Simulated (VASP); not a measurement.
# BN(110): relaxation, ionisation energy and affinity

Aim: ionisation energy and electron affinity of BN(110), from a slab and a bulk run lined up through core potentials.

Calculated with VASP 6.6.1; r2SCAN; plane waves and PAW (B, N).

The experiments to compare with:

“Equation of state of cubic boron nitride at high pressures and temperatures” (2007, arxiv:cond-mat/0702656) reports for BN, zinc blende, by single-crystal x-ray diffraction (micron-sized single crystals selected from powder, 295 K): lattice constant a (a at ambient conditions) 3.6152 ± 0.0002 Å.

### 1. The structure

The structure is cubic, space group F-43m (No. 216). The conventional cell has a = 3.620 Å, b = 3.620 Å, c = 3.620 Å, α = 90.00°, β = 90.00°, γ = 90.00°. Nearest to B lie 4 N at 1.57 Å. N has 4 B at 1.57 Å nearest. Farther neighbours and most contacts between anions are not listed.

Structure file:

```cif
data_structure
_symmetry_space_group_name_H-M 'P 1'
_symmetry_Int_Tables_number 1
_cell_length_a 2.5597
_cell_length_b 2.5597
_cell_length_c 2.5597
_cell_angle_alpha 60.000
_cell_angle_beta 60.000
_cell_angle_gamma 60.000
_cell_volume 11.86
loop_
_atom_site_label
_atom_site_type_symbol
_atom_site_fract_x
_atom_site_fract_y
_atom_site_fract_z
_atom_site_occupancy
B1 B 0.00000 0.00000 0.00000 1
N2 N 0.25000 0.25000 0.25000 1
```

### 2. Relaxing the bulk crystal

First cell and atoms are relaxed at a raised cutoff, so that later runs start from this functional's own cell.

File INCAR:

```
SYSTEM = BN
PREC = Accurate
ENCUT = 520
EDIFF = 1E-06
NELM = 120
ISMEAR = 0
SIGMA = 0.03
LREAL = .FALSE.
ALGO = Normal
METAGGA = R2SCAN
LASPH = .TRUE.
NBANDS = 10
LORBIT = 11
LWAVE = .FALSE.
LCHARG = .FALSE.
KPAR = 4
IBRION = 2
NSW = 40
ISIF = 3
EDIFFG = -0.02
POTIM = 0.4
```

File POSCAR:

```
BN
1.0
    0.0000000000      1.8100000000      1.8100000000
    1.8100000000      0.0000000000      1.8100000000
    1.8100000000      1.8100000000      0.0000000000
B N
1 1
Direct
    0.0000000000      0.0000000000      0.0000000000
    0.2500000000      0.2500000000      0.2500000000
```

File KPOINTS:

```
Automatic mesh
0
Gamma
9 9 9
0 0 0
```

PAW data sets: B and N (PBE family, release 64).

Started as:

```console
$ mpirun -np 4 vasp_std
```

Output:

```text
[banner, memory and clock lines left out]
running    4 mpi-ranks, on    1 nodes
 distrk:  each k-point on    1 cores,    4 groups
 distr:  one band on    1 cores,    1 groups

 POSCAR found type information on POSCAR B N
 POSCAR found :  2 types and       2 ions
|                                                                             |
|               ----> ADVICE to this user running VASP <----                  |
|                                                                             |
|     You enforced a specific xc type in the INCAR file but a different       |
|     [... a line on the potential file left out ...]
|     I HOPE YOU KNOW WHAT YOU ARE DOING!                                     |
|                                                                             |

 LDA part: xc-table for (None), standard interpolation
 POSCAR, INCAR and KPOINTS ok, starting setup
 FFT: planning ... GRIDC
 FFT: planning ... GRID_SOFT
 FFT: planning ... GRID
 WAVECAR not read
 entering main loop
       N       E                     dE             d eps       ncg     rms          rms(c)
DAV:   1     0.614979993827E+01    0.61498E+01   -0.52639E+03   718   0.821E+02
DAV:   2    -0.219295514130E+02   -0.28079E+02   -0.27273E+02   910   0.174E+02
DAV:   3    -0.224112872105E+02   -0.48174E+00   -0.48116E+00   814   0.201E+01
DAV:   4    -0.224118971256E+02   -0.60992E-03   -0.60990E-03   764   0.807E-01
DAV:   5    -0.224118978036E+02   -0.67800E-06   -0.67799E-06   814   0.264E-02    0.659E+00
DAV:   6    -0.191749609909E+02    0.32369E+01   -0.19521E+00   748   0.874E+00    0.355E+00
DAV:   7    -0.191720491419E+02    0.29118E-02   -0.26278E-01   734   0.409E+00    0.184E+00
DAV:   8    -0.191719176932E+02    0.13145E-03   -0.44855E-02   728   0.147E+00    0.166E-01
DAV:   9    -0.191714275365E+02    0.49016E-03   -0.61411E-03   804   0.568E-01    0.962E-02
DAV:  10    -0.191714257244E+02    0.18121E-05   -0.44076E-04   772   0.176E-01    0.313E-02
DAV:  11    -0.191714269680E+02   -0.12436E-05   -0.43159E-05   772   0.541E-02    0.834E-03
DAV:  12    -0.191714278799E+02   -0.91185E-06   -0.11800E-06   460   0.107E-02
   1 F= -.19171428E+02 E0= -.19171428E+02  d E =-.191714E+02
 curvature:   0.00 expect dE= 0.000E+00 dE for cont linesearch  0.000E+00
 trial: gam= 0.00000 g(F)=  0.359E-47 g(S)=  0.158E-02 ort = 0.000E+00 (trialstep = 0.100E+01)
 search vector abs. value=  0.158E-02
 bond charge predicted
       N       E                     dE             d eps       ncg     rms          rms(c)
DAV:   1    -0.191728883953E+02   -0.14614E-02   -0.42671E-02   742   0.180E+00    0.269E-01
DAV:   2    -0.191717189978E+02    0.11694E-02   -0.58565E-03   764   0.541E-01    0.800E-02
DAV:   3    -0.191716817713E+02    0.37227E-04   -0.25789E-04   760   0.141E-01    0.304E-02
DAV:   4    -0.191716733191E+02    0.84522E-05   -0.11715E-05   738   0.335E-02    0.584E-03
DAV:   5    -0.191716736342E+02   -0.31513E-06   -0.63537E-07   452   0.674E-03
   2 F= -.19171674E+02 E0= -.19171674E+02  d E =-.245754E-03
 trial-energy change:   -0.000246  1 .order   -0.000244   -0.001585    0.001096
 step:   0.5912(harm=  0.5912)  dis= 0.00000  next Energy=   -19.171896 (dE=-0.468E-03)
 bond charge predicted
       N       E                     dE             d eps       ncg     rms          rms(c)
DAV:   1    -0.191721008438E+02   -0.42752E-03   -0.71628E-03   742   0.734E-01    0.110E-01
DAV:   2    -0.191719062116E+02    0.19463E-03   -0.99339E-04   764   0.222E-01    0.327E-02
DAV:   3    -0.191718978096E+02    0.84020E-05   -0.42695E-05   758   0.575E-02    0.125E-02
DAV:   4    -0.191718954155E+02    0.23941E-05   -0.19502E-06   734   0.137E-02    0.236E-03
DAV:   5    -0.191718952164E+02    0.19911E-06   -0.10355E-07   350   0.273E-03
   3 F= -.19171895E+02 E0= -.19171895E+02  d E =-.467337E-03
 curvature:  -0.30 expect dE=-0.184E-09 dE for cont linesearch -0.184E-09
 trial: gam=-0.00063 g(F)=  0.872E-47 g(S)=  0.624E-09 ort = 0.994E-06 (trialstep = 0.918E+00)
 search vector abs. value=  0.100E-09
 reached required accuracy - stopping structural energy minimisation
```

Run time: 26 s. Hardware: 4 MPI ranks of AMD EPYC 7R13 (Zen 3), shared host; peak memory 0.42 GiB; 99 s of CPU time.

The logs omit lines about the potential files and the build; timing stands in the text.

OUTCAR, selected parts (step 2):

```text
ion  position               nearest neighbor table
   1  0.000  0.000  0.000-   2 1.57   2 1.57   2 1.57   2 1.57
   2  0.250  0.250  0.250-   1 1.57   1 1.57   1 1.57   1 1.57

  LATTYP: Found a face centered cubic cell.
 ALAT       =     3.6200000000

 Subroutine GETGRP returns: Found 24 space group operations
 (whereof 24 operations were pure point group operations)

The static configuration has the point symmetry T_d .

 Found     35 irreducible k-points:

   k-points           NKPTS =     35   k-points in BZ     NKDIM =     35   number of bands    NBANDS=     10

   dimension x,y,z NGX =    20 NGY =   20 NGZ =   20
   dimension x,y,z NGXF=    40 NGYF=   40 NGZF=   40

   ENCUT  =  520.0 eV  38.22 Ry    6.18 a.u.   4.76  4.76  4.76*2*pi/ulx,y,z

   NELECT =       8.0000    total number of electrons

 k-points in reciprocal lattice and weights: Automatic mesh
   0.00000000  0.00000000  0.00000000       0.001
   0.11111111  0.00000000  0.00000000       0.011
   0.22222222  0.00000000  0.00000000       0.011
   0.33333333  0.00000000  0.00000000       0.011
   0.44444444  0.00000000  0.00000000       0.011
   0.11111111  0.11111111  0.00000000       0.008
   0.22222222  0.11111111  0.00000000       0.033
   0.33333333  0.11111111  0.00000000       0.033
   0.44444444  0.11111111  0.00000000       0.033
[...]
-0.33333333  0.44444444  0.11111111       0.033
  -0.33333333  0.44444444  0.22222222       0.033

 average (electrostatic) potential at core
       1 -25.9481       2 -63.2560

 E-fermi :   7.4606

 k-point     1 :       0.0000    0.0000    0.0000
  band No.  band energies     occupation
      1     -14.0476      2.00000
      2       7.2613      2.00000
      3       7.2613      2.00000
      4       7.2613      2.00000
      5      16.7950      0.00000
      6      16.7950      0.00000
      7      16.7950      0.00000
      8      18.3496      0.00000
      9      33.4236      0.00000
    ...

 k-point     2 :       0.1111    0.0000    0.0000
  band No.  band energies     occupation
      1     -13.7368      2.00000
      2       5.6619      2.00000
      3       6.9433      2.00000
      4       6.9433      2.00000
      5      17.1272      0.00000
      6      17.2834      0.00000
      7      17.2834      0.00000
      8      19.3649      0.00000
      9      33.0623      0.00000
    ...

 k-point     3 :       0.2222    0.0000    0.0000
  band No.  band energies     occupation
      1     -12.8291      2.00000
      2       2.4025      2.00000
      3       6.2651      2.00000
      4       6.2651      2.00000
      5      17.5227      0.00000
      6      18.2044      0.00000
      7      18.2044      0.00000
      8      21.3687      0.00000
      9      31.8927      0.00000
    ...

  Total       -0.0001038     -0.0001038     -0.0001038      0.0000000      0.0000000      0.0000000
  in kB       -0.0141038     -0.0141038     -0.0141038      0.0000000      0.0000000      0.0000000
  external PRESSURE =      -0.0141038 kB  Pullay stress =       0.0000000 kB

  energy-cutoff  :      520.00
  volume of cell :       11.79
      direct lattice vectors                 reciprocal lattice vectors
    -0.000000000  1.806583747  1.806583747    -0.276765470  0.276765470  0.276765470
     1.806583747 -0.000000000  1.806583747     0.276765470 -0.276765470  0.276765470
     1.806583747  1.806583747  0.000000000     0.276765470  0.276765470 -0.276765470

 POSITION                                       TOTAL-FORCE (eV/Angst)
 -----------------------------------------------------------------------------------
      0.00000     -0.00000      0.00000        -0.000000     -0.000000     -0.000000
      0.90329      0.90329      0.90329         0.000000      0.000000      0.000000
 -----------------------------------------------------------------------------------
    total drift:                                0.000000      0.000000      0.000000

  FREE ENERGIE OF THE ION-ELECTRON SYSTEM (eV)
  ---------------------------------------------------
  free  energy   TOTEN  =       -19.1718952164 eV

  energy  without entropy=      -19.1718952164  energy(sigma->0) =      -19.17189522

 reached required accuracy - stopping structural energy minimisation

 total charge
# of ion       s       p       d       tot
------------------------------------------
    1        0.681   1.339   0.000   2.021
    2        1.228   2.791   0.000   4.019
--------------------------------------------------
tot          1.909   4.130   0.000   6.040

[... 3 further parts left out ...]
```

The PAW data sets were made with PBE, which is usual practice but a small mismatch for other functionals. The run keeps the 24 symmetry operations of its start, so it cannot find a distortion of lower symmetry.

Relaxation path:

```csv
step,energy less that of the first step (eV),largest force (eV/Å),pressure (GPa),volume (Å³)
1,0.0000,0.0000,-2.24,11.86
2,-0.0002,0.0000,1.56,11.75
3,-0.0005,0.0000,0.00,11.79
```

```csv
"conventional cell, symmetrised",before,after,change
a (Å),3.620,3.613,-0.2 %
b (Å),3.620,3.613,-0.2 %
c (Å),3.620,3.613,-0.2 %
volume (Å³/atom),5.93,5.90,-0.6 %
```

Final coordinates:

```xyz
2
Lattice="0.0000 1.8066 1.8066 1.8066 0.0000 1.8066 1.8066 1.8066 0.0000" Properties=species:S:1:pos:R:3 pbc="T T T"
B     0.0000    0.0000    0.0000
N     0.9033    0.9033    0.9033
```

Numbers from this step:

```yaml
electronic_cycles: 22
electrons: 8
free_energy_toten: -19.17 eV
fermi_energy: 7.461 eV
```

The run ended after 3 ionic steps, 0.000 eV below its first step, once forces and stress met EDIFFG = -0.02.

### 3. Band edges of the bulk

A static bulk run at the slab's cutoff gives the band edges and the core potentials that tie them to the slab.

File INCAR:

```
SYSTEM = BN
PREC = Normal
ENCUT = 440
EDIFF = 1E-06
NELM = 120
ISMEAR = 0
SIGMA = 0.03
LREAL = .FALSE.
ALGO = Normal
METAGGA = R2SCAN
LASPH = .TRUE.
NBANDS = 10
LORBIT = 11
LWAVE = .FALSE.
LCHARG = .FALSE.
KPAR = 4
```

File POSCAR:

```
BN
1.0
    0.0000000000      1.8065837466      1.8065837466
    1.8065837466      0.0000000000      1.8065837466
    1.8065837466      1.8065837466      0.0000000000
B N
1 1
Direct
    0.0000000000      0.0000000000      0.0000000000
    0.2500000000      0.2500000000      0.2500000000
```

File KPOINTS:

```
Automatic mesh
0
Gamma
21 21 21
0 0 0
```

Started as:

```console
$ mpirun -np 4 vasp_std
```

Output:

```text
[banner, memory and clock lines left out]
running    4 mpi-ranks, on    1 nodes
 distrk:  each k-point on    1 cores,    4 groups
 distr:  one band on    1 cores,    1 groups

 POSCAR found type information on POSCAR B N
 POSCAR found :  2 types and       2 ions
 [... a notice as in an earlier step ...]

 LDA part: xc-table for (None), standard interpolation
 POSCAR, INCAR and KPOINTS ok, starting setup
 FFT: planning ... GRIDC
 FFT: planning ... GRID_SOFT
 FFT: planning ... GRID
 WAVECAR not read
 entering main loop
       N       E                     dE             d eps       ncg     rms          rms(c)
DAV:   1     0.511308399980E+00    0.51131E+00   -0.47768E+03  6074   0.721E+02
DAV:   2    -0.220743744436E+02   -0.22586E+02   -0.21992E+02  6986   0.148E+02
DAV:   3    -0.224030080049E+02   -0.32863E+00   -0.32809E+00  6684   0.157E+01
DAV:   4    -0.224034412252E+02   -0.43322E-03   -0.43321E-03  6252   0.616E-01
DAV:   5    -0.224034416700E+02   -0.44483E-06   -0.44484E-06  6596   0.194E-02    0.661E+00
DAV:   6    -0.191723845186E+02    0.32311E+01   -0.19215E+00  5884   0.858E+00    0.360E+00
DAV:   7    -0.191671582951E+02    0.52262E-02   -0.26560E-01  5970   0.407E+00    0.188E+00
DAV:   8    -0.191669329845E+02    0.22531E-03   -0.45766E-02  6230   0.142E+00    0.172E-01
DAV:   9    -0.191663750752E+02    0.55791E-03   -0.67242E-03  6406   0.554E-01    0.101E-01
DAV:  10    -0.191663596626E+02    0.15413E-04   -0.47353E-04  6278   0.159E-01    0.329E-02
DAV:  11    -0.191663615663E+02   -0.19038E-05   -0.45190E-05  6294   0.532E-02    0.837E-03
DAV:  12    -0.191663624645E+02   -0.89817E-06   -0.12738E-06  3662   0.101E-02
   1 F= -.19166362E+02 E0= -.19166362E+02  d E =-.741006E-26
```

It took 26 s on 4 MPI ranks; peak memory 0.4 GiB.

OUTCAR, selected parts (step 3):

```text
  LATTYP: Found a face centered cubic cell.
 ALAT       =     3.6131674932

The static configuration has the point symmetry T_d .

 Found    286 irreducible k-points:

   k-points           NKPTS =    286   k-points in BZ     NKDIM =    286   number of bands    NBANDS=     10

   dimension x,y,z NGX =    14 NGY =   14 NGZ =   14
   dimension x,y,z NGXF=    28 NGYF=   28 NGZF=   28

   ENCUT  =  440.0 eV  32.34 Ry    5.69 a.u.   4.37  4.37  4.37*2*pi/ulx,y,z

   NELECT =       8.0000    total number of electrons

 E-fermi :   7.4729

 k-point     1 :       0.0000    0.0000    0.0000
  band No.  band energies     occupation
      1     -14.0478      2.00000
      2       7.2648      2.00000
      3       7.2650      2.00000
      4       7.2650      2.00000
      5      16.7973      0.00000
      6      16.7973      0.00000
      7      16.7973      0.00000
      8      18.3488      0.00000
      9      33.4215      0.00000
    ...

 k-point     2 :       0.0476    0.0000    0.0000
  band No.  band energies     occupation
      1     -13.9905      2.00000
      2       6.9350      2.00000
      3       7.2016      2.00000
      4       7.2018      2.00000
      5      16.8867      0.00000
      6      16.8955      0.00000
      7      16.8956      0.00000
      8      18.5453      0.00000
      9      33.3569      0.00000
    ...

  Total       -0.1870062     -0.1870062     -0.1870062      0.0000000      0.0000000      0.0000000
  in kB      -25.4075153    -25.4075153    -25.4075153      0.0000000      0.0000000      0.0000000
  external PRESSURE =     -25.4075153 kB  Pullay stress =       0.0000000 kB

  energy-cutoff  :      440.00
  volume of cell :       11.79
      direct lattice vectors                 reciprocal lattice vectors
     0.000000000  1.806583747  1.806583747    -0.276765470  0.276765470  0.276765470
     1.806583747  0.000000000  1.806583747     0.276765470 -0.276765470  0.276765470
     1.806583747  1.806583747  0.000000000     0.276765470  0.276765470 -0.276765470

 POSITION                                       TOTAL-FORCE (eV/Angst)
 -----------------------------------------------------------------------------------
      0.00000      0.00000      0.00000         0.000000      0.000000      0.000000
      0.90329      0.90329      0.90329        -0.000000     -0.000000     -0.000000
 -----------------------------------------------------------------------------------
    total drift:                                0.000001      0.000001     -0.000000

  FREE ENERGIE OF THE ION-ELECTRON SYSTEM (eV)
  ---------------------------------------------------
  free  energy   TOTEN  =       -19.1663624645 eV

  energy  without entropy=      -19.1663624645  energy(sigma->0) =      -19.16636246

 total charge
# of ion       s       p       d       tot
------------------------------------------
    1        0.681   1.340   0.000   2.021
    2        1.235   2.762   0.000   3.997
--------------------------------------------------
tot          1.916   4.102   0.000   6.018

[... 1 part as in an earlier step ...]

[... 7 further parts left out ...]
```

The gap is read on the k-mesh alone, so it is an upper bound where the band edges lie off the mesh.

Numbers from this step:

```
electronic cycles              : 12
Fermi energy                   : 7.473 eV
metallic                       : no
gap on the k-mesh              : 5.005 eV
least direct gap on the k-mesh : 9.532 eV
```

(Part 1 of 3 ends here.)

[Lines on the potential files, build, host, timing and source positions are cut from VASP's logs without a mark.]

[Logs are printed without paths, hosts, clocks, repeated set-up lines and the standing remarks that a program may print on its own settings, such as how far it seeks lower states.]

[Hosts, paths, dates, database ids (printed as entryN), source tags and the programs' standing remarks are cut or masked in the printed files.]

[Runs that stopped without an error message from VASP are left out.]

[In band tables of VASP the shares of atoms and orbitals are scaled to a sum of 1 inside the atoms' spheres.]
